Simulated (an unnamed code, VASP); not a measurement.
# CoTe2 in two plane-wave programs

One calculation is typed for both programs; each brings its own data sets. How far apart do they land? The cell is taken from a series of runs on this material, whose earlier steps may have relaxed, scaled, displaced or heated it; both programs get it as it stands.

Method: plane waves, with VASP 6.6.1 beside it; PBEsol, in the unnamed code.

### Step 1. Set-up

It takes space group P-3m1 (No. 164, trigonal). The conventional cell has a = 3.728 Å, b = 3.728 Å, c = 5.380 Å, α = 90.00°, β = 90.00°, γ = 120.00°. Co has 6 Te at 2.52 Å nearest. Nearest to Te lie 3 Co at 2.52 Å. Farther neighbours and most contacts between anions are not listed.

Coordinates:

```
Co Te
1.0
     3.72829    0.00000    0.00000
    -1.86414    3.22879    0.00000
     0.00000    0.00000    5.37955
Co Te
1 2
Direct
  0.00000 0.00000 0.00000
  0.66667 0.33333 0.75693
  0.33333 0.66667 0.24307
```

### Step 2. VASP: relaxation of cell and atoms, PBEsol

The relaxed volume is the usual yardstick between codes: in a stiff, nearly cubic crystal its relative difference is about their pressure difference at one cell divided by the bulk modulus.

Lines of VASP's logs that name or quote its potential files are left out.

Input file INCAR:

```
SYSTEM = CoTe2
PREC = Accurate
ENCUT = 600
EDIFF = 1E-07
NELM = 120
ISMEAR = 1
SIGMA = 0.2
LREAL = .FALSE.
ALGO = Normal
GGA = PS
NBANDS = 16
LASPH = .TRUE.
LORBIT = 11
LWAVE = .FALSE.
LCHARG = .FALSE.
ISIF = 3
IBRION = 2
NSW = 80
EDIFFG = -0.005
GGA_COMPAT = .FALSE.
NELMIN = 4
KPAR = 2
```

Input file POSCAR:

```
CoTe2
1.0
    3.7282870000      0.0000000000      0.0000000000
   -1.8641430000      3.2287910000      0.0000000000
    0.0000000000      0.0000000000      5.3795480000
Co Te
1 2
Direct
    0.0000000000      0.0000000000      0.0000000000
    0.6666665395      0.3333334366      0.7569305079
    0.3333331923      0.6666665634      0.2430694921
```

Input file KPOINTS:

```
Automatic mesh
0
Gamma
9 9 6
0 0 0
```

PAW data sets: Co and Te (PBE family, release 64).

Launch:

```bash
mpirun -np 2 vasp_std
```

Numbers of over 12 decimals in the logs are rounded to 6 here.

Output:

```text
[banner, memory and clock lines left out]
running    2 mpi-ranks, on    1 nodes
 distrk:  each k-point on    1 cores,    2 groups
 distr:  one band on    1 cores,    1 groups

 POSCAR found type information on POSCAR CoTe
 POSCAR found :  2 types and       3 ions
|                                                                             |
|               ----> ADVICE to this user running VASP <----                  |
|                                                                             |
|     You enforced a specific xc type in the INCAR file but a different       |
|     [... a line on the potential file left out ...]
|     I HOPE YOU KNOW WHAT YOU ARE DOING!                                     |
|                                                                             |

 LDA part: xc-table for (Slater+PW92), standard interpolation
 POSCAR, INCAR and KPOINTS ok, starting setup
 FFT: planning ... GRIDC
 FFT: planning ... GRID_SOFT
 FFT: planning ... GRID
 WAVECAR not read
 entering main loop
       N       E                     dE             d eps       ncg     rms          rms(c)
DAV:   1     0.115127778869E+03    0.11513E+03   -0.91879E+03  1984   0.130E+03
DAV:   2    -0.874832817600E+01   -0.12388E+03   -0.11914E+03  2176   0.247E+02
DAV:   3    -0.162716861233E+02   -0.75234E+01   -0.73518E+01  2584   0.682E+01
DAV:   4    -0.164458803451E+02   -0.17419E+00   -0.17405E+00  2616   0.102E+01
DAV:   5    -0.164496784367E+02   -0.37981E-02   -0.37980E-02  2776   0.146E+00    0.134E+01
DAV:   6    -0.201966766208E+02   -0.37470E+01   -0.25434E+01  2096   0.924E+01    0.190E+01
DAV:   7    -0.155478786095E+02    0.46488E+01   -0.10357E+01  2488   0.796E+01    0.432E+00
DAV:   8    -0.155902132693E+02   -0.42335E-01   -0.12775E+00  2584   0.909E+00    0.274E+00
DAV:   9    -0.155381888781E+02    0.52024E-01   -0.20574E-01  2312   0.767E+00    0.121E+00
DAV:  10    -0.155385558052E+02   -0.36693E-03   -0.62772E-03  2512   0.605E-01    0.122E+00
DAV:  11    -0.155385562955E+02   -0.49023E-06   -0.14545E-04  3048   0.120E-01    0.110E+00
DAV:  12    -0.155380800078E+02    0.47629E-03   -0.15028E-03  2208   0.270E-01    0.586E-01
DAV:  13    -0.155379982372E+02    0.81771E-04   -0.34166E-04  2256   0.114E-01    0.440E-01
DAV:  14    -0.155379640545E+02    0.34183E-04   -0.14632E-05  2736   0.383E-02    0.378E-01
DAV:  15    -0.155378712491E+02    0.92805E-04   -0.20056E-04  2640   0.181E-01    0.731E-02
DAV:  16    -0.155378712154E+02    0.33661E-07   -0.21597E-05  2568   0.428E-02    0.594E-02
DAV:  17    -0.155378699904E+02    0.12250E-05   -0.11502E-05  2728   0.473E-02    0.133E-02
DAV:  18    -0.155378694887E+02    0.50170E-06   -0.11494E-06  3016   0.152E-02    0.552E-03
DAV:  19    -0.155378694830E+02    0.57630E-08   -0.66339E-08  1392   0.170E-03
   1 F= -.15537869E+02 E0= -.15537649E+02  d E =-.155379E+02
[... from here on, the cycles between the ionic steps are left out ...]
   2 F= -.15537875E+02 E0= -.15537656E+02  d E =-.542466E-05
   3 F= -.15537890E+02 E0= -.15537670E+02  d E =-.206226E-04
   4 F= -.15537890E+02 E0= -.15537670E+02  d E =-.206006E-04
   5 F= -.15537885E+02 E0= -.15537664E+02  d E =-.151085E-04
   6 F= -.15537886E+02 E0= -.15537665E+02  d E =-.162812E-04
   7 F= -.15537890E+02 E0= -.15537670E+02  d E =-.204238E-04
   8 F= -.15537890E+02 E0= -.15537670E+02  d E =-.205570E-04
   9 F= -.15537899E+02 E0= -.15537680E+02  d E =-.853232E-05
 trial-energy change:   -0.000009  1 .order   -0.000010   -0.000012   -0.000009
 step:   3.0620(harm=  3.0620)  dis= 0.00152  next Energy=   -15.537911 (dE=-0.209E-04)
 bond charge predicted
       N       E                     dE             d eps       ncg     rms          rms(c)
DAV:   1    -0.155380214187E+02   -0.12280E-03   -0.25967E-03  2416   0.571E-01    0.102E-01
DAV:   2    -0.155389076992E+02   -0.88628E-03   -0.51550E-03  2304   0.130E+00    0.289E-01
DAV:   3    -0.155379140071E+02    0.99369E-03   -0.30971E-03  2160   0.104E+00    0.200E-02
DAV:   4    -0.155379093657E+02    0.46415E-05   -0.88029E-05  2096   0.593E-02    0.141E-02
DAV:   5    -0.155379082182E+02    0.11474E-05   -0.27616E-06  3056   0.237E-02    0.931E-03
DAV:   6    -0.155379080419E+02    0.17631E-06   -0.21392E-07  1648   0.406E-03    0.405E-03
DAV:   7    -0.155379079536E+02    0.88298E-07   -0.10322E-07  1120   0.381E-03
  10 F= -.15537908E+02 E0= -.15537694E+02  d E =-.179137E-04
 curvature:  -1.50 expect dE=-0.215E-05 dE for cont linesearch -0.329E-06
 trial: gam=-0.01190 g(F)=  0.209E-06 g(S)=  0.123E-05 ort = 0.171E-05 (trialstep = 0.133E+01)
 search vector abs. value=  0.140E-05
 reached required accuracy - stopping structural energy minimisation
```

From OUTCAR (step 2):

```text
ion  position               nearest neighbor table
   1  0.000  0.000  0.000-   3 2.52   2 2.52   3 2.52   2 2.52   2 2.52   3 2.52
   2  0.667  0.333  0.757-   1 2.52   1 2.52   1 2.52   3 3.39   3 3.39   3 3.39   3 3.50   3 3.50
                             3 3.50
   3  0.333  0.667  0.243-   1 2.52   1 2.52   1 2.52   2 3.39   2 3.39   2 3.39   2 3.50   2 3.50
                             2 3.50

  LATTYP: Found a hexagonal cell.
 ALAT       =     3.7282870000
 C/A-ratio  =     1.4429007209

 Subroutine GETGRP returns: Found 12 space group operations
 (whereof 12 operations were pure point group operations)

The static configuration has the point symmetry D_3d.

 Found     62 irreducible k-points:

   k-points           NKPTS =     62   k-points in BZ     NKDIM =     62   number of bands    NBANDS=     16

   dimension x,y,z NGX =    30 NGY =   30 NGZ =   48
   dimension x,y,z NGXF=    60 NGYF=   60 NGZF=   96

   ENCUT  =  600.0 eV  44.10 Ry    6.64 a.u.   7.45  7.45 10.74*2*pi/ulx,y,z

   NELECT =      21.0000    total number of electrons

 k-points in reciprocal lattice and weights: Automatic mesh
   0.00000000  0.00000000  0.00000000       0.002
   0.11111111  0.00000000  0.00000000       0.012
   0.22222222  0.00000000  0.00000000       0.012
   0.33333333  0.00000000  0.00000000       0.012
   0.44444444  0.00000000  0.00000000       0.012
   0.11111111  0.11111111  0.00000000       0.012
   0.22222222  0.11111111  0.00000000       0.025
   0.33333333  0.11111111  0.00000000       0.025
   0.44444444  0.11111111  0.00000000       0.012
[...]
0.33333333  0.22222222  0.50000000       0.025
   0.33333333  0.33333333  0.50000000       0.004

 average (electrostatic) potential at core
       1 -79.3190       2 -85.9448       3 -85.9448

 E-fermi :   8.5736

 k-point     1 :       0.0000    0.0000    0.0000
  band No.  band energies     occupation
    ...
      4       5.3524      2.00000
      5       5.3524      2.00000
      6       7.2055      2.00000
      7       7.2055      2.00000
      8       7.7254      2.00000
      9       9.4277     -0.00000
     10       9.4277     -0.00000
     11      10.6360     -0.00000
     12      10.6360     -0.00000
     13      11.1129     -0.00000
    ...

 k-point     2 :       0.1111    0.0000    0.0000
  band No.  band energies     occupation
    ...
      5       5.3850      2.00000
      6       6.9895      2.00000
      7       7.0958      2.00000
      8       7.6116      2.00000
      9       8.5601      1.11351
     10       8.9948     -0.01118
     11      10.0008     -0.00000
     12      10.9141     -0.00000
     13      11.1229     -0.00000
     14      13.6899      0.00000
    ...

 k-point     3 :       0.2222    0.0000    0.0000
  band No.  band energies     occupation
    ...
      6       5.9949      2.00000
      7       6.8127      2.00000
      8       7.3288      2.00000
      9       7.9692      2.00017
     10       8.3224      2.07063
     11       8.8907     -0.04748
     12      10.8361     -0.00000
     13      11.2098     -0.00000
     14      13.2784      0.00000
     15      15.8833      0.00000
    ...

  Total        0.0059091      0.0059091     -0.0025270      0.0000000      0.0000000      0.0000000
  in kB        0.1464655      0.1464654     -0.0626362      0.0000000      0.0000000      0.0000000
  external PRESSURE =       0.0767649 kB  Pullay stress =       0.0000000 kB

  energy-cutoff  :      600.00
  volume of cell :       64.64
      direct lattice vectors                 reciprocal lattice vectors
     3.726783248 -0.000000000 -0.000000000     0.268327921  0.154919168  0.000000000
    -1.863391125  3.227488713  0.000000000     0.000000000  0.309838419  0.000000000
     0.000000000 -0.000000000  5.374020969     0.000000000  0.000000000  0.186080405

 POSITION                                       TOTAL-FORCE (eV/Angst)
 -----------------------------------------------------------------------------------
     -0.00000      0.00000      0.00000         0.000000      0.000000      0.000000
      1.86339      1.07583      4.06619        -0.000000      0.000000     -0.001473
     -0.00000      2.15166      1.30784        -0.000000     -0.000000      0.001473
 -----------------------------------------------------------------------------------
    total drift:                                0.000233     -0.000000     -0.000000

  FREE ENERGIE OF THE ION-ELECTRON SYSTEM (eV)
  ---------------------------------------------------
  free  energy   TOTEN  =       -15.5379079536 eV

  energy  without entropy=      -15.5372670945  energy(sigma->0) =      -15.53769433

 reached required accuracy - stopping structural energy minimisation

 total charge
# of ion       s       p       d       tot
------------------------------------------
    1        0.435   0.513   7.500   8.447
    2        1.391   1.891   0.075   3.358
    3        1.391   1.891   0.075   3.358
--------------------------------------------------
tot          3.217   4.295   7.650  15.163

[... 3 further parts left out ...]
```

This run has no spin polarisation, so a moment on Co, if there is one, isn't seen. Its electron count is odd, so without a moment it is a metal by construction.

(Part 1 of 2 ends here.)

[Lines on the potential files, build, host, timing and source positions are cut from VASP's logs without a mark.]

[Logs are printed without paths, hosts, clocks, repeated set-up lines and the standing remarks that a program may print on its own settings, such as how far it seeks lower states.]

[Hosts, paths, dates, database ids (printed as entryN), source tags and the programs' standing remarks are cut or masked in the printed files.]

[VASP runs that did not converge can be left out without a line of their own.]
